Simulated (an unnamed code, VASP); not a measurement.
## ZrO2: VASP beside the unnamed code

Aim: how closely do two programs agree when they are given the same cell, functional and k mesh? The structure shown is the end of the unnamed-code relaxation below.

Main program and level: unnamed code; plane waves, with VASP 6.6.1 beside it; PBEsol.

### Step 1. Set-up

It takes space group Pbcm (No. 57, orthorhombic). The conventional cell has a = 4.917 Å, b = 5.128 Å, c = 4.600 Å, α = 90.00°, β = 90.00°, γ = 90.00°. Zr has 8 O at 1.99 to 2.43 Å nearest. O has 4 Zr at 1.99 to 2.43 Å nearest. Nearest to O lie 4 Zr at 2.05 to 2.13 Å. Farther neighbours and most contacts between anions are not listed.

### Step 2. The unnamed code: relaxation, PBEsol

The unnamed code runs on its PAW soft_1 files.

This run makes the geometry at which the two programs are then compared.

The input, input.yaml:

```yaml
crystal:
  lattice:
    - [5.1278250291, 0.0, -0.0175184021]
    - [0.0, 5.2114257727, 0.0]
    - [-0.8659381829, 0.0, 5.2242298263]
  atoms:
    - { symbol: Zr, position: [0.2771570427, 0.0432543268, 0.2094620427] }
    - { symbol: Zr, position: [0.7228429573, 0.5432543268, 0.2905379573] }
    - { symbol: Zr, position: [0.7228429573, 0.9567456732, 0.7905379573] }
    - { symbol: Zr, position: [0.2771570427, 0.4567456732, 0.7094620427] }
    - { symbol: O, position: [0.0700269611, 0.336551463, 0.341273038] }
    - { symbol: O, position: [0.9299730389, 0.836551463, 0.158726962] }
    - { symbol: O, position: [0.9299730389, 0.663448537, 0.658726962] }
    - { symbol: O, position: [0.0700269611, 0.163448537, 0.841273038] }
    - { symbol: O, position: [0.4486463154, 0.757720988, 0.4795417862] }
    - { symbol: O, position: [0.5513536846, 0.257720988, 0.0204582138] }
    - { symbol: O, position: [0.5513536846, 0.242279012, 0.5204582138] }
    - { symbol: O, position: [0.4486463154, 0.742279012, 0.9795417862] }
kpoints:
  mp_grid: { grid: [6, 6, 6] }
scf:
  occupations: { method: fermi_dirac, width: 0.02 }
hamiltonian:
  xc: pbesol
  pseudopotentials: { kind: paw, paw: { folder: soft_1 }, xc_functional: pbe }
basis:
  ecutwfc: 600
output:
  forces: true
  stress: true
relax:
  f_tol: 0.005
  max_steps: 70
  cell: { stress_tol: 0.02, p_target: 30 }
```

Started as:

```console
dft run input.yaml --threads 4 --pin off --max-ram 10240MiB --backend cpu --events-out ev --progress --plain --runs-dir out
```

Numbers of over 12 decimals in the logs are rounded to 6 here.

The program printed:

```text
Engine: dft, aarch64-unknown-linux-gnu
Pseudopotentials: kind: paw
Pseudopotential: Zr, paw, valence charge 12, recommended cutoff 420 eV (normal), soft_1/Zr.paw
Pseudopotential: O, paw, valence charge 6, recommended cutoff 420 eV (normal), soft_1/O.paw
Functional definition: PBEsol
  exchange = pbesol_x
  correlation = pbesol_c
Crystal: 12 atoms, lattice volume = 139.529 Å³
Basis set: ecut = 600 eV, 4651 PW (Γ), exchange–correlation on 90×90×90 points (8 copies of the dense FFT grid, shifted against one another)
Bands: 60, of which v1, the nominal top of the filled ones, is band 48 counted from 1 (47 counted from 0)
Symmetry: 4 space group operations
Space group: P21/c (ITA 14), of the structure as read, at distance tolerance 5.2e-5 Å
k-points: 80 of 216
Non-local potential: Zr, projectors of the file, l = 0: 3, l = 1: 2, l = 2: 2, l = 3: 1
Non-local potential: O, projectors of the file, l = 0: 2, l = 1: 2, l = 2: 1
PAW form: soft (Blöchl's): semilocal exchange-correlation on the pseudo side does not see the compensation charge
PAW frozen core: Zr, regenerated for the run's functional, and the local potential with it (the file was generated under x = pbe(κ = 0.804, μ = 0.219515), c = pbe(β = 0.066725))
PAW frozen core: O, regenerated for the run's functional, and the local potential with it (the file was generated under x = pbe(κ = 0.804, μ = 0.219515), c = pbe(β = 0.066725))
PAW one-centre angular grid: Zr, 590 points (default); XC on 64 Gauss nodes
PAW one-centre angular grid: O, 110 points (default); XC on 64 Gauss nodes
Initial density: superposition of atomic densities (chi_scale 0.1, normalization cell, long waves kept (reshape's long-wave potential 0.02 eV rms))
Initial wavefunctions: pseudopotential atomic-orbital guess
Functional: x = pbesol(κ = 0.804, μ = 0.123457), c = pbesol(β = 0.046)
SCF iter   1: F=—  HF=-21023.670185 eV  |F-HF|=—  |Δ(HF+E_count)|=         —  Δρ=5.20e-2  dr2=3.44e0  ethr=3.10e-3  ⟨swp⟩=6.0  Hψ=18065  notcnv=0  defer=13
preconditioner: auto → Resta (q_TF=auto, 2.563 Å⁻¹)  ε∞=4.1  [insulator: Δε(μ)=3.458 eV  Ē_g=16.787 eV  σ=0.020 eV  W_gap=1.00  n_scr=34 (ndim 8)  ℏωp=29.5 eV  f_vac=0.000  D(μ)=0.00/eV (n_scr^D=0)  ε∞_Penn≈4.1]
SCF iter   2: F=—  HF=-21023.381179 eV  |F-HF|=—  |Δ(HF+E_count)|=   2.89e-1  Δρ=3.06e-2  dr2=1.13e0  ethr=3.10e-3  ⟨swp⟩=2.0  Hψ=6026  notcnv=0  defer=454
SCF iter   3: F=—  HF=-21023.293486 eV  |F-HF|=—  |Δ(HF+E_count)|=   8.77e-2  Δρ=1.41e-2  dr2=2.85e-1  ethr=1.18e-3  ⟨swp⟩=2.5  Hψ=6839  notcnv=0  defer=454
SCF iter   4: F=—  HF=-21023.239645 eV  |F-HF|=—  |Δ(HF+E_count)|=   5.38e-2  Δρ=3.38e-3  dr2=1.46e-2  ethr=2.97e-4  ⟨swp⟩=2.0  Hψ=7977  notcnv=0  defer=458
SCF iter   5: F=—  HF=-21023.247108 eV  |F-HF|=—  |Δ(HF+E_count)|=   7.46e-3  Δρ=1.46e-3  dr2=2.48e-3  ethr=1.52e-5  ⟨swp⟩=2.0  Hψ=6862  notcnv=0  defer=461
SCF iter   6: F=—  HF=-21023.247140 eV  |F-HF|=—  |Δ(HF+E_count)|=   3.27e-5  Δρ=6.65e-4  dr2=4.71e-4  ethr=2.58e-6  ⟨swp⟩=2.0  Hψ=7271  notcnv=0  defer=461
SCF iter   7: F=—  HF=-21023.247208 eV  |F-HF|=—  |Δ(HF+E_count)|=   6.75e-5  Δρ=1.69e-4  dr2=3.88e-5  ethr=4.91e-7  ⟨swp⟩=2.0  Hψ=6191  notcnv=0  defer=461
SCF iter   8: F=—  HF=-21023.247125 eV  |F-HF|=—  |Δ(HF+E_count)|=   8.33e-5  Δρ=3.62e-5  dr2=2.02e-6  ethr=4.04e-8  ⟨swp⟩=2.0  Hψ=6263  notcnv=0  defer=461
SCF iter   9: F=-21023.247126 eV  HF=-21023.247126 eV  |F-HF|=2.99e-8  |Δ(HF+E_count)|=   1.50e-6  Δρ=4.72e-6  dr2=3.67e-8  ethr=1.04e-10  ⟨swp⟩=3.3  Hψ=19680  notcnv=0
SCF 1 converged in 9 iterations: F = -21023.247126 eV  dr2 = 3.67e-8
  greatest PAW one-centre occupation: 0.996 electrons in one spin orbital (limit 2), on the Zr atom at site 3 (counted from 0), in its partial waves of l = 0
relax step   1: F+E_penalty+E_count = -21023.24712612 eV  Δ(F+E_penalty+E_count) = +0.000e0 eV  max|allowed force component| = 4.096e-4 eV/Å  Δτ_max = 0.0000 Å  P = +0.000 GPa  Ω = 139.529 Å³  (9 SCF iters, dr2 threshold 1.00e-7 eV, accepted)
[...]
relax step  11: F+E_penalty+E_count = -21021.26947259 eV  Δ(F+E_penalty+E_count) = -1.447e-2 eV  max|allowed force component| = 1.950e-2 eV/Å  Δτ_max = 0.0031 Å  P = +29.861 GPa  Ω = 116.030 Å³  energy of the carried Pulay correction = +2.101e-3 eV  (8 SCF iters, accepted)
[...]
relax step  12: F+E_penalty+E_count = -21021.26213689 eV  Δ(F+E_penalty+E_count) = +7.336e-3 eV  max|allowed force component| = 3.678e-4 eV/Å  Δτ_max = 0.0014 Å  P = +30.002 GPa  Ω = 115.990 Å³  energy of the carried Pulay correction = +2.105e-3 eV  (5 SCF iters, dr2 threshold 8.27e-8 eV, accepted)
[...]
relax step  13: F+E_penalty+E_count = -21021.26086029 eV  Δ(F+E_penalty+E_count) = +1.277e-3 eV  max|allowed force component| = 3.627e-4 eV/Å  Δτ_max = 0.0000 Å  P = +30.002 GPa  Ω = 115.990 Å³  stress off target by 7.53e-3 GPa  SCF on the basis re-selected at this cell (its energy is not comparable with the rows above)  (5 SCF iters)
basis re-selected at this cell: Δ(F+E_penalty+E_count) = +1.277e-3 eV, ΔP = -0.000 GPa vs the last step (what re-selecting the basis moved, of the pressure what is left beyond the Pulay correction that the steps carried, after the strain that the cell walked since its last selection, with what the two solves' SCF thresholds leave and, on support functions, any second-order correction that the steps lacked; it is no measure of the basis error at this ecutwfc). The dense FFT grid was sized anew with the basis: this SCF ran on 40×45×40 points, the steps before it on 45×45×45, so part of this shift can come from that change (see relax.cell in the input reference). [rest of the remark cut]
SCF converged after 5 iterations
Free energy (F): -21021.260860 eV
Harris-Foulkes:  -21021.260860 eV  (|F-HF|=3.64e-12)
Internal energy: -21021.260860 eV  (E = F + TS)
E sigma→0 (E₀):  -21021.260860 eV
Fermi energy:    15.871305 eV
--- Per-component energies (eV) ---
  E_band       = -57.275673
  E_kinetic    = 2656.146270
  E_local      = -3944.585924  (includes V_loc(G=0)·N_el)
  E_nonlocal   = 720.808277
  E_hartree    = 1360.517823
  E_xc         = -1198.137875
  E_vxc        = -1479.178913  (∫ρ·V_xc dr)
  E_paw        = -12897.712370  (= ΣΔE_a)
  E_vpaw       = -731.502636  (= ΣTr[D̂ρ^β])
  E_aug_tail   = 0.001523  (compensation charges beyond the density's cutoff)
  E_ewald      = -7719.243771
  E_core_change = 0.945187  (= ΣΔE_core)
  E_smearing   = -0.000000  (= −TS)
  E_closure    = -0.000000  (closes the sum)
  Σ components = -21021.260860   (vs F -21021.260860, Δ=0.00e0)
--- Forces (eV/Å), atoms counted from 1 ---
  atom   1  Zr     0.00036271     0.00024482     0.00007224
  atom   2  Zr    -0.00036271     0.00024482    -0.00007224
  atom   3  Zr    -0.00036271    -0.00024482    -0.00007224
  atom   4  Zr     0.00036271    -0.00024482     0.00007224
  atom   5  O     -0.00001776    -0.00001072    -0.00013482
  atom   6  O      0.00001776    -0.00001072     0.00013482
  atom   7  O      0.00001776     0.00001072     0.00013482
  atom   8  O     -0.00001776     0.00001072    -0.00013482
  atom   9  O     -0.00012211    -0.00016668     0.00012843
  atom  10  O      0.00012211    -0.00016668    -0.00012843
  atom  11  O      0.00012211     0.00016668    -0.00012843
  atom  12  O     -0.00012211     0.00016668     0.00012843
  max |Σ_I F_I| component: 0.00e0 eV/Å
--- Stress (GPa, compression-positive) ---
       30.005035      -0.000000       0.004757
       -0.000000      30.001129       0.000000
        0.004757       0.000000      29.998463
  P = ⅓ Tr σ = 30.0015 GPa (300.015 kbar)
--- Relaxed structure (12 steps of the walk, 10 accepted, 1 SCFs on fresh bases) ---
  F+E_penalty+E_count = -21021.26086029 eV   max|allowed force component| = 3.627e-4 eV/Å   (the final SCF, on the basis selected at the relaxed cell)
  cell:  # Å, volume = 115.9905 Å³
    - [4.899640, -9.604343754487177e-17, 0.415023]
    - [-9.717971389628169e-17, 5.127636, 1.257350110668592e-16]
    - [-0.388919, 1.4219145627547092e-16, 4.583856]
  atoms:
    - { symbol: Zr, position: [0.266335, 0.030994, 0.249958] }
    - { symbol: Zr, position: [0.733665, 0.530994, 0.250042] }
    - { symbol: Zr, position: [0.733665, 0.969006, 0.750042] }
    - { symbol: Zr, position: [0.266335, 0.469006, 0.749958] }
    - { symbol: O, position: [0.117837, 0.409950, 0.250043] }
    - { symbol: O, position: [0.882163, 0.909950, 0.249957] }
    - { symbol: O, position: [0.882163, 0.590050, 0.749957] }
    - { symbol: O, position: [0.117837, 0.090050, 0.750043] }
    - { symbol: O, position: [0.449990, 0.750018, 0.499992] }
    - { symbol: O, position: [0.550010, 0.250018, 8.002510844921928e-6] }
    - { symbol: O, position: [0.550010, 0.249982, 0.500008] }
    - { symbol: O, position: [0.449990, 0.749982, 0.999992] }
```

Together with a second run for the bands (not shown), it took 3.1 min on 4 threads of Arm Neoverse V2, shared host.

Reading the cycles: dr2 is the Hartree energy of the density residual (eV), the measure of convergence; HF is the Harris–Foulkes estimate of the energy, which meets the free energy F at convergence.

[end of part 1 of 2]

[Lines on the potential files, build, host, timing and source positions are cut from VASP's logs without a mark.]

[Logs are printed without paths, hosts, clocks, repeated set-up lines and the standing remarks that a program may print on its own settings, such as how far it seeks lower states.]

[Hosts, paths, dates, database ids (printed as entryN), source tags and the programs' standing remarks are cut or masked in the printed files.]

[VASP runs that did not converge can be left out without a line of their own.]
